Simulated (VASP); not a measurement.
# CdTe (F-43m) in VASP: single point with PBE

Aim: the single point of CdTe with PBE.

Everything below comes from runs of VASP 6.6.1. Logs are shortened: lines on timing, memory, paths and dates and some standing lists are left out, and cuts for length are marked.

**1. The structure**

The structure is cubic, space group F-43m (No. 216). Conventional cell: a = 6.410 Å, b = 6.410 Å, c = 6.410 Å, α = 90.00°, β = 90.00°, γ = 90.00°. Around Cd (site symmetry -43m) lie 4 Te at 2.78 Å. Te (site symmetry -43m) has 4 Cd at 2.78 Å as nearest neighbours.

**2. Single point, PBE, non-collinear spin, zero start, spin-orbit coupling**

The input, INCAR:

```
SYSTEM = CdTe
ALGO     = Normal         ! electronic algorithm
EDIFF    = 1E-6           ! SCF threshold, eV
ENCUT    = 520            ! plane-wave cutoff, eV
GGA      = PE             ! functional
GGA_COMPAT= .False.      
ISIF     = 2              ! what is computed and relaxed
ISMEAR   = -1             ! smearing method
LASPH    = .True.         ! aspherical terms in the spheres
LCHARG   = .False.        ! write CHGCAR
LORBIT   = 11             ! projections on sites
LORBMOM  = .True.       
LREAL    = .False.        ! projectors in reciprocal space
LSORBIT  = .True.         ! spin-orbit coupling
LWAVE    = .False.        ! write WAVECAR
MAGMOM   = 0 0 0 0 0 0    ! initial moments
NBANDS   = 30             ! bands
NELM     = 150            ! most SCF steps
PREC     = Accurate       ! precision mode
SIGMA    = 0.05           ! smearing width, eV
```

The input, KPOINTS:

```
k-points
0
Gamma
  6 6 6
  0 0 0
```

The input, POSCAR:

```
CdTe
1.0
    0.0000000000      3.2050000000      3.2050000000
    3.2050000000      0.0000000000      3.2050000000
    3.2050000000      3.2050000000      0.0000000000
Cd Te
1 1
Direct
    0.0000000000      0.0000000000      0.0000000000
    0.2500000000      0.2500000000      0.2500000000
```

Potentials or basis: VASP PAW PBE potentials, release 64 (Cd, Te).

Run with:

```sh
$ cat potpaw_PBE.64/Cd/POTCAR potpaw_PBE.64/Te/POTCAR > POTCAR
$ mpirun -np 1 vasp_ncl > vasp.out
```

OUTCAR:

```text
SYSTEM = CdTe
   EDIFF = 1E-6
   ENCUT = 520
   GGA = PE
   ISIF = 2
   ISMEAR = -1
   LASPH = .True.
   LORBIT = 11
   LREAL = .False.
   LSORBIT = .True.
   NELM = 150
   PREC = Accurate

 ion  position               nearest neighbor table
   1  0.000  0.000  0.000-   2 2.78   2 2.78   2 2.78   2 2.78
   2  0.250  0.250  0.250-   1 2.78   1 2.78   1 2.78   1 2.78

  LATTYP: Found a face centered cubic cell.
 ALAT       =     6.4100000000

  Lattice vectors:

 A1 = (   0.0000000000,   3.2050000000,   3.2050000000)
 A2 = (   3.2050000000,   0.0000000000,   3.2050000000)
 A3 = (   3.2050000000,   3.2050000000,   0.0000000000)

Analysis of symmetry for initial positions (statically):
=====================================================================
 Subroutine PRICEL returns:
 Original cell was already a primitive cell.

 Routine SETGRP: Setting up the symmetry group for a
 face centered cubic supercell.

 Subroutine GETGRP returns: Found 24 space group operations
 (whereof 24 operations were pure point group operations)
 out of a pool of 48 trial point group operations.

The static configuration has the point symmetry T_d .

Analysis of symmetry for dynamics (positions and initial velocities):
=====================================================================
 Subroutine PRICEL returns:
 Original cell was already a primitive cell.

 Routine SETGRP: Setting up the symmetry group for a
 face centered cubic supercell.

 Subroutine GETGRP returns: Found 24 space group operations
 (whereof 24 operations were pure point group operations)
 out of a pool of 48 trial point group operations.

The dynamic configuration has the point symmetry T_d .

Analysis of structural, dynamic, and magnetic symmetry:
=====================================================================
 Subroutine PRICEL returns:
 Original cell was already a primitive cell.

 Routine SETGRP: Setting up the symmetry group for a
 face centered cubic supercell.

 Subroutine GETGRP returns: Found 24 space group operations
 (whereof 24 operations were pure point group operations)
 out of a pool of 48 trial point group operations.

The overall configuration has the point symmetry T_d .

 Subroutine INISYM returns: Found 24 space group operations
 (whereof 24 operations are pure point group operations),
 and found     1 'primitive' translations

----------------------------------------------------------------------------------------

                                     Primitive cell

  volume of cell :      65.8437

  direct lattice vectors                    reciprocal lattice vectors
     0.000000000  3.205000000  3.205000000    -0.156006240  0.156006240  0.156006240
     3.205000000  0.000000000  3.205000000     0.156006240 -0.156006240  0.156006240
     3.205000000  3.205000000  0.000000000     0.156006240  0.156006240 -0.156006240

  length of vectors
     4.532554467  4.532554467  4.532554467     0.270210734  0.270210734  0.270210734

  position of ions in fractional coordinates (direct lattice)
     0.000000000  0.000000000  0.000000000
     0.250000000  0.250000000  0.250000000

  ion indices of the primitive-cell ions
   primitive index   ion index
                 1           1
                 2           2

----------------------------------------------------------------------------------------

 KPOINTS: k-points

Automatic generation of k-mesh.
 Grid dimensions read from file:
 generate k-points for:    6    6    6

 Generating k-lattice:

  Cartesian coordinates                     Fractional coordinates (reciprocal lattice)
    -0.026001040  0.026001040  0.026001040     0.166666667  0.000000000  0.000000000
     0.026001040 -0.026001040  0.026001040     0.000000000  0.166666667  0.000000000
     0.026001040  0.026001040 -0.026001040     0.000000000  0.000000000  0.166666667

  Length of vectors
     0.045035122  0.045035122  0.045035122

  Shift w.r.t. Gamma in fractional coordinates (k-lattice)
     0.000000000  0.000000000  0.000000000

 Subroutine IBZKPT returns following result:
 ===========================================

 Found     22 irreducible k-points:

 Following reciprocal coordinates:
            Coordinates               Weight
  0.000000  0.000000  0.000000      1.000000
  0.166667  0.000000  0.000000      4.000000
 -0.166667  0.000000  0.000000      4.000000
[... 51 lines left out ...]
   EFERMI =   0.00;   METHOD = LEGACY
   ISMEAR =    -1;   SIGMA  =   0.05  broadening in eV -4-tet -1-fermi 0-gaus
   EFERMI_NEDOS =   21; number of points for ismear=-14 and -15
   IALGO  =     38    algorithm
   IMIX   =      4    mixing-type and parameters
     AMIX     =   0.40;   BMIX     =  1.00
     AMIX_MAG =   1.60;   BMIX_MAG =  1.00
  volume/ion in A,a.u.               =      32.92       222.17
  Fermi-wavevector in a.u.,A,eV,Ry     =   1.062497  2.007828 15.359610  1.128899
  Thomas-Fermi vector in A             =   2.197950
   LORBIT       =     11    0 simple, 1 ext, 2 COOP (PROOUT), +10 PAW based schemes
   GGA     = PE    functional components
   LHFCALC =     F    Hartree Fock is set to
   AEXX    =    0.0000 exact exchange contribution
   IVDW    =     0    specifies the selected vdW correction
   LEPSILON=     F    determine dielectric tensor
   LRPA    =     F    only Hartree local field effects (RPA)
  energy-cutoff  :      520.00
  volume of cell :       65.84
 maximum number of plane-waves:      3614
 NGX is ok and might be reduce to    36
   NGX = 17   NGY = 17   NGZ = 17

 number of electron      17.9999995 magnetization       0.0000000     -0.0000000      0.0000000

 number of electron      17.9999995 magnetization       0.0000000      0.0000000      0.0000000

 number of electron      17.9999995 magnetization      -0.0000000     -0.0000000     -0.0000000

 number of electron      17.9999995 magnetization      -0.0000000      0.0000000     -0.0000000

 Free energy of the ion-electron system (eV)
  ---------------------------------------------------
  ext. energy  EPLUGINS =         0.00000000
  ---------------------------------------------------
  free energy    TOTEN  =        -4.84659191 eV

  energy without entropy =       -4.84656885  energy(sigma->0) =       -4.84658038

 E-fermi :   3.2496     XC(G=0):  -8.7305

 val. band max:        2.9313912679   @ k =   0.0000   0.0000   0.0000
 cond. band min:       3.5318580661   @ k =   0.0000   0.0000   0.0000
 fundamental gap:      0.6004667982
 Fermi energy:         3.2496204269

 k-point     1 :       0.0000    0.0000    0.0000
  band No.  band energies     occupation
      1      -8.7033      1.00000
      2      -8.7033      1.00000
      3      -6.0571      1.00000
      4      -6.0571      1.00000
      5      -6.0571      1.00000
      6      -6.0571      1.00000
[... 715 lines left out ...]
     29      13.7896      0.00000
     30      13.9021      0.00000

------------------------ aborting loop because EDIFF is reached ----------------------------------------

  FORCE on cell =-STRESS in cart. coord.  units (eV):
  Direction    XX          YY          ZZ          XY          YZ          ZX
  --------------------------------------------------------------------------------------
  -------------------------------------------------------------------------------------
  Total        1.8270413      1.8270413      1.8270413     -0.0000000     -0.0000000      0.0000000
  in kB       44.4574814     44.4574814     44.4574814     -0.0000000     -0.0000000      0.0000000
  external PRESSURE =      44.4574814 kB  Pullay stress =       0.0000000 kB

 VOLUME and BASIS-vectors are now :
 -----------------------------------------------------------------------------
  energy-cutoff  :      520.00
  volume of cell :       65.84
      direct lattice vectors                 reciprocal lattice vectors
     0.000000000  3.205000000  3.205000000    -0.156006240  0.156006240  0.156006240
     3.205000000  0.000000000  3.205000000     0.156006240 -0.156006240  0.156006240
     3.205000000  3.205000000  0.000000000     0.156006240  0.156006240 -0.156006240

 POSITION                                       TOTAL-FORCE (eV/Angst)
 -----------------------------------------------------------------------------------
      0.00000      0.00000      0.00000        -0.000000      0.000000     -0.000000
      1.60250      1.60250      1.60250         0.000000     -0.000000      0.000000
 -----------------------------------------------------------------------------------
    total drift:                                0.000000      0.000000      0.000000

  FREE ENERGIE OF THE ION-ELECTRON SYSTEM (eV)
  ---------------------------------------------------
  free  energy   TOTEN  =        -4.8465919088 eV

  energy  without entropy=       -4.8465688484  energy(sigma->0) =       -4.84658038

 orbital moment (x)

 # of ion     p       d       tot
 ----------------------------------------
  1         0.000  -0.000  -0.000
  2         0.000  -0.000   0.000
 ----------------------------------------
            0.000  -0.000  -0.000

 orbital moment (y)

 # of ion     p       d       tot
 ----------------------------------------
  1        -0.000   0.000   0.000
  2         0.000   0.000   0.000
 ----------------------------------------
           -0.000   0.000   0.000

 orbital moment (z)

 # of ion     p       d       tot
 ----------------------------------------
  1         0.000   0.000   0.000
  2         0.000   0.000   0.000
 ----------------------------------------
            0.000   0.000   0.000

 Spin-Orbit-Coupling matrix elements

 Ion:    1  E_soc:     -0.0618736
 l=   1
     0.0000000    -0.0033147    -0.0033147
    -0.0033147     0.0000000    -0.0033147
    -0.0033147    -0.0033147     0.0000000
 l=   2
     0.0000000    -0.0014104     0.0000000    -0.0014104    -0.0055872
    -0.0014104     0.0000000    -0.0041904    -0.0014104    -0.0013968
     0.0000000    -0.0041904     0.0000000    -0.0041904     0.0000000
    -0.0014104    -0.0014104    -0.0041904     0.0000000    -0.0013968
    -0.0055872    -0.0013968     0.0000000    -0.0013968     0.0000000
 l=   3
     0.0000000     0.0000000     0.0000000     0.0000000     0.0000000     0.0000000     0.0000000
     0.0000000     0.0000000     0.0000000     0.0000000     0.0000000     0.0000000     0.0000000
     0.0000000     0.0000000     0.0000000     0.0000000     0.0000000     0.0000000     0.0000000
     0.0000000     0.0000000     0.0000000     0.0000000     0.0000000     0.0000000     0.0000000
     0.0000000     0.0000000     0.0000000     0.0000000     0.0000000     0.0000000     0.0000000
     0.0000000     0.0000000     0.0000000     0.0000000     0.0000000     0.0000000     0.0000000
     0.0000000     0.0000000     0.0000000     0.0000000     0.0000000     0.0000000     0.0000000

 Ion:    2  E_soc:     -0.1918987
 l=   1
     0.0000000    -0.0319020    -0.0319020
    -0.0319020     0.0000000    -0.0319020
    -0.0319020    -0.0319020     0.0000000
 l=   2
     0.0000000    -0.0000321     0.0000000    -0.0000321    -0.0000490
    -0.0000321     0.0000000    -0.0000368    -0.0000321    -0.0000123
     0.0000000    -0.0000368     0.0000000    -0.0000368     0.0000000
    -0.0000321    -0.0000321    -0.0000368     0.0000000    -0.0000123
    -0.0000490    -0.0000123     0.0000000    -0.0000123     0.0000000
 l=   3
     0.0000000     0.0000000     0.0000000     0.0000000     0.0000000     0.0000000     0.0000000
     0.0000000     0.0000000     0.0000000     0.0000000     0.0000000     0.0000000     0.0000000
     0.0000000     0.0000000     0.0000000     0.0000000     0.0000000     0.0000000     0.0000000
     0.0000000     0.0000000     0.0000000     0.0000000     0.0000000     0.0000000     0.0000000
     0.0000000     0.0000000     0.0000000     0.0000000     0.0000000     0.0000000     0.0000000
     0.0000000     0.0000000     0.0000000     0.0000000     0.0000000     0.0000000     0.0000000
     0.0000000     0.0000000     0.0000000     0.0000000     0.0000000     0.0000000     0.0000000

 total charge

# of ion       s       p       d       tot
------------------------------------------
    1        0.476   0.338   9.530  10.345
    2        1.349   2.080   0.024   3.452
--------------------------------------------------
tot          1.825   2.418   9.554  13.797

 magnetization (x)

# of ion       s       p       d       tot
------------------------------------------
    1       -0.000   0.000   0.000  -0.000
    2        0.000  -0.000   0.000  -0.000
--------------------------------------------------
tot         -0.000   0.000   0.000  -0.000

 magnetization (y)

# of ion       s       p       d       tot
------------------------------------------
    1        0.000   0.000   0.000   0.000
    2        0.000   0.000   0.000   0.000
--------------------------------------------------
tot          0.000   0.000   0.000   0.000

 magnetization (z)

# of ion       s       p       d       tot
------------------------------------------
    1       -0.000  -0.000   0.000  -0.000
    2        0.000   0.000   0.000   0.000
--------------------------------------------------
tot         -0.000  -0.000   0.000  -0.000
```

Run time: 90 s. Hardware: 1 thread of Intel Xeon Platinum 8488C (Sapphire Rapids), shared host; peak memory 0.38 GiB.

What came out:

```yaml
Free_energy: -4.8466 eV
Pressure: 4.4 GPa
Net_moment: 0.00 μB per cell
Valence_electrons_inside_the_program's_atomic_spheres: Cd 10.35; Te 3.45
```

Moments on the atoms (μB; x, y, z):
```
Cd  0.00 0.00 0.00
Te  0.00 0.00 0.00
```
